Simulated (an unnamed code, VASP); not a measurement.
# LiC in two plane-wave programs

Aim: how closely do two programs agree when they are given the same cell, functional and k mesh? The cell is taken from a series of VASP runs on this material, whose earlier steps may have relaxed, scaled or displaced it; both programs get it as it stands.

Program: the unnamed code. Level of theory: plane waves, with VASP 6.6.1 beside it; relaxation of cell and atoms at PBE. Results are calculated unless marked as measured.

## Step 1: The structure

Symmetry: Immm, No. 71, orthorhombic system. The conventional cell has a = 3.618 Å, b = 4.824 Å, c = 5.359 Å, α = 90.00°, β = 90.00°, γ = 90.00°. Nearest to C lie 1 C at 1.26 Å and 6 Li at 2.19 to 2.37 Å. Nearest to Li lie 6 C at 2.19 to 2.37 Å. Farther neighbours are not listed.

## Step 2: unnamed code: relaxation of cell and atoms, PBE

The unnamed code runs on its default PAW (the set named soft_2) files.

The relaxed volume is the usual yardstick between codes: its relative difference is about their pressure difference at one cell divided by the bulk modulus.

Input file input.yaml:

```yaml
crystal:
  lattice:
    - [-1.8091469213, 2.4118612708, 2.6792858794]
    - [1.8091469213, -2.4118612708, 2.6792858794]
    - [1.8091469213, 2.4118612708, -2.6792858794]
  atoms:
    - { symbol: C, position: [0.8694549919, 0.0, 0.8694549919] }
    - { symbol: C, position: [0.1305450081, 0.0, 0.1305450081] }
    - { symbol: Li, position: [0.261885682, 0.761885682, 0.5] }
    - { symbol: Li, position: [0.738114318, 0.238114318, 0.5] }
hamiltonian:
  xc: pbe
  pseudopotentials: { kind: paw }
kpoints:
  mp_grid: { grid: [8, 8, 8] }
scf:
  occupations: { method: gaussian, width: 0.03 }
relax:
  f_tol: 0.01
  max_steps: 60
  cell: { stress_tol: 0.05 }
output:
  forces: true
  stress: true
```

The run is started by

```
$ dft run input.yaml --threads 4 --pin off --max-ram 9216MiB --backend cpu --events-out ev --progress --plain --runs-dir out
```

Numbers of over 12 decimals in the logs are rounded to 6 here.

The program printed:

```text
Engine: dft, aarch64-unknown-linux-gnu
Pseudopotentials: kind: paw
Pseudopotential: C, paw, valence charge 4, recommended cutoff 420 eV (normal), C.paw
Pseudopotential: Li, paw, valence charge 3, recommended cutoff 420 eV (normal), Li.paw
Functional definition: PBE
  parameter kappa = 0.804
  parameter beta = 0.066725
  exchange = pbe_x(kappa = kappa, mu = beta*pi^2/3)
  correlation = pbe_c(beta = beta)
Crystal: 4 atoms, lattice volume = 46.763 Å³
Basis set: ecut = 420 eV, 903 PW (Γ), exchange–correlation on 54×54×54 points (8 copies of the dense FFT grid, shifted against one another)
Bands: 11, of which v1, the nominal top of the filled ones, is band 7 counted from 1 (6 counted from 0)
Symmetry: 8 space group operations
Space group: Immm (ITA 71), of the structure as read, at distance tolerance 3.6e-5 Å
k-points: 95 of 512
Non-local potential: C, projectors of the file, l = 0: 2, l = 1: 2, l = 2: 1
Non-local potential: Li, projectors of the file, l = 0: 3, l = 1: 2, l = 2: 1
PAW form: soft (Blöchl's): semilocal exchange-correlation on the pseudo side does not see the compensation charge
PAW one-centre angular grid: C, 110 points (default); XC on 64 Gauss nodes
PAW one-centre angular grid: Li, 110 points (default); XC on 64 Gauss nodes
Initial density: superposition of atomic densities (neutral atoms: chi_scale 0, normalization atom), corrected by the library's trained network
Initial wavefunctions: pseudopotential atomic-orbital guess
Functional: x = pbe(κ = 0.804, μ = 0.219515), c = pbe(β = 0.066725)
SCF iter   1: F=—  HF=-911.254717 eV  |F-HF|=—  |Δ(HF+E_count)|=         —  Δρ=1.26e-3  dr2=3.26e-4  ethr=1.77e-3  ⟨swp⟩=5.2  Hψ=5709  notcnv=0
preconditioner: auto → none  [insulator: Δε(μ)=3.288 eV  Ē_g=11.057 eV  σ=0.030 eV  W_gap=1.00  n_scr=12 (ndim 8)  ℏωp=17.2 eV  f_vac=0.011  D(μ)=0.00/eV (n_scr^D=0)  ε∞_Penn≈3.4]
SCF iter   2: F=—  HF=-911.257597 eV  |F-HF|=—  |Δ(HF+E_count)|=   2.88e-3  Δρ=6.52e-4  dr2=7.48e-5  ethr=2.33e-6  ⟨swp⟩=2.6  Hψ=2654  notcnv=0
SCF iter   3: F=—  HF=-911.258602 eV  |F-HF|=—  |Δ(HF+E_count)|=   1.01e-3  Δρ=2.12e-4  dr2=2.55e-5  ethr=5.34e-7  ⟨swp⟩=2.0  Hψ=1550  notcnv=0
SCF iter   4: F=—  HF=-911.258636 eV  |F-HF|=—  |Δ(HF+E_count)|=   3.40e-5  Δρ=4.85e-5  dr2=6.54e-7  ethr=1.82e-7  ⟨swp⟩=2.0  Hψ=1425  notcnv=0
iter 5 did not close the SCF: its close was put off for the readings that it lacked (scf_convergence_deferred on its scf_iter line)
SCF iter   5: F=-911.258636 eV  HF=-911.258636 eV  |F-HF|=9.30e-8  |Δ(HF+E_count)|=   1.54e-9  Δρ=1.18e-5  dr2=3.26e-8  ethr=4.67e-9  ⟨swp⟩=2.0  Hψ=1516  notcnv=0
SCF iter   6: F=-911.258636 eV  HF=-911.258636 eV  |F-HF|=1.56e-9  |Δ(HF+E_count)|=   1.02e-7  Δρ=1.69e-6  dr2=7.07e-10  ethr=2.33e-10  ⟨swp⟩=2.9  Hψ=3785  notcnv=0
SCF 1 converged in 6 iterations: F = -911.258636 eV  dr2 = 7.07e-10
  greatest PAW one-centre occupation: 1.000 electrons in one spin orbital (limit 2), on the Li atom at site 3 (counted from 0), in its partial waves of l = 0
relax step   1: F+E_penalty+E_count = -911.25863606 eV  Δ(F+E_penalty+E_count) = +0.000e0 eV  max|allowed force component| = 1.458e-1 eV/Å  Δτ_max = 0.0000 Å  P = +0.065 GPa  Ω = 46.763 Å³  (6 SCF iters, dr2 threshold 1.00e-7 eV, accepted)
[...]
relax step   2: F+E_penalty+E_count = -911.25873655 eV  Δ(F+E_penalty+E_count) = -1.005e-4 eV  max|allowed force component| = 2.122e-2 eV/Å  Δτ_max = 0.0013 Å  P = +0.073 GPa  Ω = 46.921 Å³  energy of the carried Pulay correction = -2.040e-4 eV  (3 SCF iters, dr2 threshold 4.00e-7 eV, accepted)
[...]
relax step   3: F+E_penalty+E_count = -911.25864355 eV  Δ(F+E_penalty+E_count) = +9.300e-5 eV  max|allowed force component| = 6.405e-3 eV/Å  Δτ_max = 0.0003 Å  P = +0.017 GPa  Ω = 47.022 Å³  energy of the carried Pulay correction = -3.355e-4 eV  (4 SCF iters, dr2 threshold 3.77e-8 eV, accepted)
[...]
relax step   4: F+E_penalty+E_count = -911.25898893 eV  Δ(F+E_penalty+E_count) = -3.454e-4 eV  max|allowed force component| = 6.083e-3 eV/Å  Δτ_max = 0.0000 Å  P = +0.028 GPa  Ω = 47.022 Å³  stress off target by 3.51e-2 GPa  SCF on the basis re-selected at this cell (its energy is not comparable with the rows above)  (4 SCF iters)
basis re-selected at this cell: Δ(F+E_penalty+E_count) = -3.454e-4 eV, ΔP = +0.011 GPa vs the last step (what re-selecting the basis moved, of the pressure what is left beyond the Pulay correction that the steps carried, after the strain that the cell walked since its last selection, with what the two solves' SCF thresholds leave and, on support functions, any second-order correction that the steps lacked; it is no measure of the basis error at this ecutwfc). The dense FFT grid was sized anew with the basis: this SCF ran on 30×30×30 points, the steps before it on 27×27×27, so part of this shift can come from that change (see relax.cell in the input reference). [rest of the remark cut]
SCF converged after 4 iterations
Free energy (F): -911.258989 eV
Harris-Foulkes:  -911.258989 eV  (|F-HF|=3.48e-11)
Internal energy: -911.258989 eV  (E = F + TS)
E sigma→0 (E₀):  -911.258989 eV
Fermi energy:    2.730940 eV
--- Per-component energies (eV) ---
  E_band       = -195.104233
  E_kinetic    = 217.790728
  E_local      = -531.610350  (includes V_loc(G=0)·N_el)
  E_nonlocal   = -9.982012
  E_hartree    = 155.876754
  E_xc         = -116.573052
  E_vxc        = -145.122943  (∫ρ·V_xc dr)
  E_paw        = -239.906173  (= ΣΔE_a)
  E_vpaw       = -37.933172  (= ΣTr[D̂ρ^β])
  E_aug_tail   = 0.000039  (compensation charges beyond the density's cutoff)
  E_ewald      = -386.854923
  E_smearing   = -0.000000  (= −TS)
  E_closure    = -0.000000  (closes the sum)
  Σ components = -911.258989   (vs F -911.258989, Δ=0.00e0)
--- Forces (eV/Å), atoms counted from 1 ---
  atom   1  C      0.00000000    -0.00608305     0.00000000
  atom   2  C      0.00000000     0.00608305     0.00000000
  atom   3  Li     0.00000000     0.00000000     0.00020037
  atom   4  Li     0.00000000     0.00000000    -0.00020037
  max |Σ_I F_I| component: 8.67e-19 eV/Å
--- Stress (GPa, compression-positive) ---
        0.028424       0.000000       0.000000
        0.000000       0.035109       0.000000
        0.000000       0.000000       0.021330
  P = ⅓ Tr σ = 0.0283 GPa (0.283 kbar)
--- Relaxed structure (3 steps of the walk, 3 accepted, 1 SCFs on fresh bases) ---
  F+E_penalty+E_count = -911.25898893 eV   max|allowed force component| = 6.083e-3 eV/Å   (the final SCF, on the basis selected at the relaxed cell)
  cell:  # Å, volume = 47.0222 Å³
    - [-1.813634, 2.414993, 2.683968]
    - [1.813634, -2.414993, 2.683968]
    - [1.813634, 2.414993, -2.683968]
  atoms:
    - { symbol: C, position: [0.869804, 0, 0.869804] }
    - { symbol: C, position: [0.130196, 0, 0.130196] }
    - { symbol: Li, position: [0.261960, 0.761960, 0.5] }
    - { symbol: Li, position: [0.738040, 0.238040, 0.500000] }
```

Run time: 2.8 s. Hardware: 4 threads of Arm Neoverse V1, shared host; peak memory 0.36 GiB; 9.8 s of CPU time.

## Step 3: VASP: relaxation of cell and atoms, PBE

The same cell, functional, mesh and smearing now go to VASP, with its own data sets and cutoff.

Lines of VASP's logs that name or quote its potential files are left out.

Input file INCAR:

```
SYSTEM = LiC
PREC = Accurate
ENCUT = 650
EDIFF = 1E-06
NELM = 100
ISMEAR = 0
SIGMA = 0.03
LREAL = .FALSE.
ALGO = Normal
GGA = PE
NBANDS = 13
LORBIT = 11
LWAVE = .FALSE.
LCHARG = .FALSE.
KPAR = 4
IBRION = 2
NSW = 50
ISIF = 3
EDIFFG = -0.004
```

Input file POSCAR:

```
LiC
1.0
   -1.8091469213      2.4118612708      2.6792858794
    1.8091469213     -2.4118612708      2.6792858794
    1.8091469213      2.4118612708     -2.6792858794
C Li
2 2
Direct
    0.8694549919      0.0000000000      0.8694549919
    0.1305450081      0.0000000000      0.1305450081
    0.2618856820      0.7618856820      0.5000000000
    0.7381143180      0.2381143180      0.5000000000
```

Input file KPOINTS:

```
Automatic mesh
0
Gamma
8 8 8
0 0 0
```

The projector-augmented-wave data sets are C and Li_sv (PBE family, release 64).

The run is started by

```
$ mpirun -np 4 vasp_std
```

The program printed:

```text
[banner, memory and clock lines left out]
running    4 mpi-ranks, on    1 nodes
 distrk:  each k-point on    1 cores,    4 groups
 distr:  one band on    1 cores,    1 groups

 POSCAR found type information on POSCAR C Li
 POSCAR found :  2 types and       4 ions
 LDA part: xc-table for (Slater+PW92), standard interpolation
 POSCAR, INCAR and KPOINTS ok, starting setup
 FFT: planning ... GRIDC
 FFT: planning ... GRID_SOFT
 FFT: planning ... GRID
 WAVECAR not read
 entering main loop
       N       E                     dE             d eps       ncg     rms          rms(c)
DAV:   1     0.477328963452E+02    0.47733E+02   -0.69020E+03  2470   0.122E+03
DAV:   2    -0.165144471921E+02   -0.64247E+02   -0.60968E+02  3060   0.239E+02
DAV:   3    -0.245054347709E+02   -0.79910E+01   -0.79444E+01  4665   0.562E+01
DAV:   4    -0.247569944772E+02   -0.25156E+00   -0.25141E+00  3223   0.121E+01
DAV:   5    -0.247632196592E+02   -0.62252E-02   -0.62249E-02  3943   0.158E+00    0.788E+00
DAV:   6    -0.224531003703E+02    0.23101E+01   -0.30826E+00  2600   0.107E+01    0.353E+00
DAV:   7    -0.222427905136E+02    0.21031E+00   -0.10763E+00  3304   0.655E+00    0.167E+00
DAV:   8    -0.222622461164E+02   -0.19456E-01   -0.13888E-01  3202   0.246E+00    0.395E-01
DAV:   9    -0.222565501506E+02    0.56960E-02   -0.19137E-02  3065   0.851E-01    0.144E-01
DAV:  10    -0.222574866131E+02   -0.93646E-03   -0.20543E-03  3124   0.302E-01    0.304E-02
DAV:  11    -0.222575775570E+02   -0.90944E-04   -0.29452E-04  3144   0.114E-01    0.178E-02
DAV:  12    -0.222575813765E+02   -0.38194E-05   -0.15774E-05  3670   0.304E-02    0.542E-03
DAV:  13    -0.222575837812E+02   -0.24047E-05   -0.55967E-06  2918   0.158E-02    0.140E-03
DAV:  14    -0.222575837733E+02    0.78769E-08   -0.16443E-07  2428   0.345E-03
   1 F= -.22257584E+02 E0= -.22257584E+02  d E =-.222576E+02
 curvature:   0.00 expect dE= 0.000E+00 dE for cont linesearch  0.000E+00
 trial: gam= 0.00000 g(F)=  0.174E-06 g(S)=  0.248E-05 ort = 0.000E+00 (trialstep = 0.100E+01)
 search vector abs. value=  0.265E-05
 reached required accuracy - stopping structural energy minimisation
```

From OUTCAR (step 3):

```text
ion  position               nearest neighbor table
   1  0.869  0.000  0.869-   2 1.26   4 2.19   3 2.19
   2  0.131  0.000  0.131-   1 1.26   4 2.19   3 2.19
   3  0.262  0.762  0.500-   1 2.19   2 2.19   4 2.55
   4  0.738  0.238  0.500-   1 2.19   2 2.19   3 2.55

  LATTYP: Found a body centered orthorhombic cell.
 ALAT       =     3.6182938426
 B/A-ratio  =     1.3331483709
 C/A-ratio  =     1.4809664422

 Subroutine GETGRP returns: Found  8 space group operations
 (whereof  8 operations were pure point group operations)

The static configuration has the point symmetry D_2h.

 Found     95 irreducible k-points:

   k-points           NKPTS =     95   k-points in BZ     NKDIM =     95   number of bands    NBANDS=     13

   dimension x,y,z NGX =    36 NGY =   36 NGZ =   36
   dimension x,y,z NGXF=    72 NGYF=   72 NGZF=   72

   ENCUT  =  650.0 eV  47.77 Ry    6.91 a.u.   8.38  8.38  8.38*2*pi/ulx,y,z

   NELECT =      14.0000    total number of electrons

 k-points in reciprocal lattice and weights: Automatic mesh
   0.00000000  0.00000000  0.00000000       0.002
   0.12500000 -0.00000000  0.00000000       0.008
   0.25000000 -0.00000000  0.00000000       0.008
   0.37500000 -0.00000000  0.00000000       0.008
   0.50000000 -0.00000000  0.00000000       0.004
   0.00000000  0.12500000  0.00000000       0.008
   0.12500000  0.12500000  0.00000000       0.016
   0.25000000  0.12500000  0.00000000       0.016
   0.37500000  0.12500000  0.00000000       0.016
[...]
-0.37500000 -0.37500000  0.37500000       0.004
   0.50000000  0.50000000  0.50000000       0.002

 average (electrostatic) potential at core
       1 -51.9531       2 -51.9531       3 -62.3984       4 -62.3984

 E-fermi :   0.1021

 k-point     1 :       0.0000    0.0000    0.0000
  band No.  band energies     occupation
    ...
      3     -12.2880      2.00000
      4      -2.3337      2.00000
      5      -1.9321      2.00000
      6      -0.4717      2.00000
      7      -0.3638      2.00000
      8       3.1812      0.00000
      9       6.3377      0.00000
     10       7.6510      0.00000
     11       9.7678      0.00000
     12      10.2344      0.00000
    ...

 k-point     2 :       0.1250   -0.0000    0.0000
  band No.  band energies     occupation
    ...
      3     -12.2630      2.00000
      4      -2.8623      2.00000
      5      -1.5234      2.00000
      6      -0.5572      2.00000
      7      -0.4214      2.00000
      8       3.5420      0.00000
      9       6.3132      0.00000
     10       7.7737      0.00000
     11       9.5017      0.00000
     12      10.3312      0.00000
    ...

 k-point     3 :       0.2500   -0.0000    0.0000
  band No.  band energies     occupation
    ...
      3     -12.2007      2.00000
      4      -3.5349      2.00000
      5      -1.1478      2.00000
      6      -0.6718      2.00000
      7      -0.5537      2.00000
      8       4.3426      0.00000
      9       6.2122      0.00000
     10       8.0988      0.00000
     11       9.0196      0.00000
     12      10.8274      0.00000
    ...

  Total       -0.0083655     -0.0002325     -0.0116459      0.0000000      0.0000000      0.0000000
  in kB       -0.2866134     -0.0079643     -0.3990064      0.0000000      0.0000000      0.0000000
  external PRESSURE =      -0.2311947 kB  Pullay stress =       0.0000000 kB

  energy-cutoff  :      650.00
  volume of cell :       46.76
      direct lattice vectors                 reciprocal lattice vectors
    -1.809146921  2.411861271  2.679285879     0.000000000  0.207308773  0.186616891
     1.809146921 -2.411861271  2.679285879     0.276373353  0.000000000  0.186616891
     1.809146921  2.411861271 -2.679285879     0.276373353  0.207308773  0.000000000

 POSITION                                       TOTAL-FORCE (eV/Angst)
 -----------------------------------------------------------------------------------
      0.00000      4.19401      0.00000         0.000000     -0.001162     -0.000000
      0.00000      0.62971      0.00000         0.000000      0.001162      0.000000
      1.80915     -0.00000      1.40333         0.000000      0.000000      0.000673
      0.00000      2.41186      1.27595        -0.000000      0.000000     -0.000673
 -----------------------------------------------------------------------------------
    total drift:                               -0.000000     -0.000000      0.000000

  FREE ENERGIE OF THE ION-ELECTRON SYSTEM (eV)
  ---------------------------------------------------
  free  energy   TOTEN  =       -22.2575837733 eV

  energy  without entropy=      -22.2575837733  energy(sigma->0) =      -22.25758377

 reached required accuracy - stopping structural energy minimisation

 total charge
# of ion       s       p       d       tot
------------------------------------------
    1        0.930   1.602   0.000   2.532
    2        0.930   1.602   0.000   2.532
    3        2.022   0.056   0.000   2.078
    4        2.022   0.056   0.000   2.078
--------------------------------------------------
tot          5.903   3.316   0.000   9.220

[... 3 further parts left out ...]
```

CONTCAR:

```
LiC
   1.00000000000000
    -1.8091469213000000    2.4118612707999998    2.6792858794000001
     1.8091469213000000   -2.4118612707999998    2.6792858794000001
     1.8091469213000000    2.4118612707999998   -2.6792858794000001
  C               Li
     2     2
Direct
     0.8694549918999996    0.0000000000000000    0.8694549918999996
     0.1305450081000004    0.0000000000000000    0.1305450081000004
     0.2618856819999991    0.7618856819999991    0.5000000000000000
     0.7381143180000009    0.2381143180000009    0.5000000000000000
```

The run keeps the 8 symmetry operations of its start, so it cannot find a distortion of lower symmetry.

## Step 4: Differences

Known differences besides the potentials themselves: both relaxations stop at a tolerance, which leaves soft axes loose, and VASP keeps its plane-wave basis; the cutoff is 420 eV in the unnamed code and 650 eV in VASP; VASP leaves aspherical gradient terms in its spheres out (LASPH is not set), the unnamed code keeps them; the unnamed code adds a Pulay correction to the stress that steers its cell, VASP none. Total energies have different zeros and are not compared.

Both answers:

```
                                         quantity  unnamed  VASP  difference
                                      volume (Å³)   47.02  46.76     +0.55 %
edge a after relaxation, in the typed setting (Å)   4.040  4.033     +0.17 %
```

The walks stopped with 0.03 GPa left in the unnamed code and -0.02 GPa in VASP; each walk ends within a tolerance, so the volume difference is uncertain by about these residues over the bulk modulus, most in soft cells.

## Step 5: Outcome

| Quantity | Value |
| --- | --- |
| difference in volume (relaxation of cell and atoms, PBE) | 0.55 % |

The difference in volume is 0.55 % (relaxation of cell and atoms, PBE), within the 1.2 % picked in this series as the mark of a large difference, as far as the stopping tolerances let one tell. Such differences can come from data sets, numerical settings and the points named under the comparisons, not from the functional's error against experiment.

[Lines on the potential files, build, host, timing and source positions are cut from VASP's logs without a mark.]

[Logs are printed without paths, hosts, clocks, repeated set-up lines and the standing remarks that a program may print on its own settings, such as how far it seeks lower states.]

[Hosts, paths, dates, database ids (printed as entryN), source tags and the programs' standing remarks are cut or masked in the printed files.]
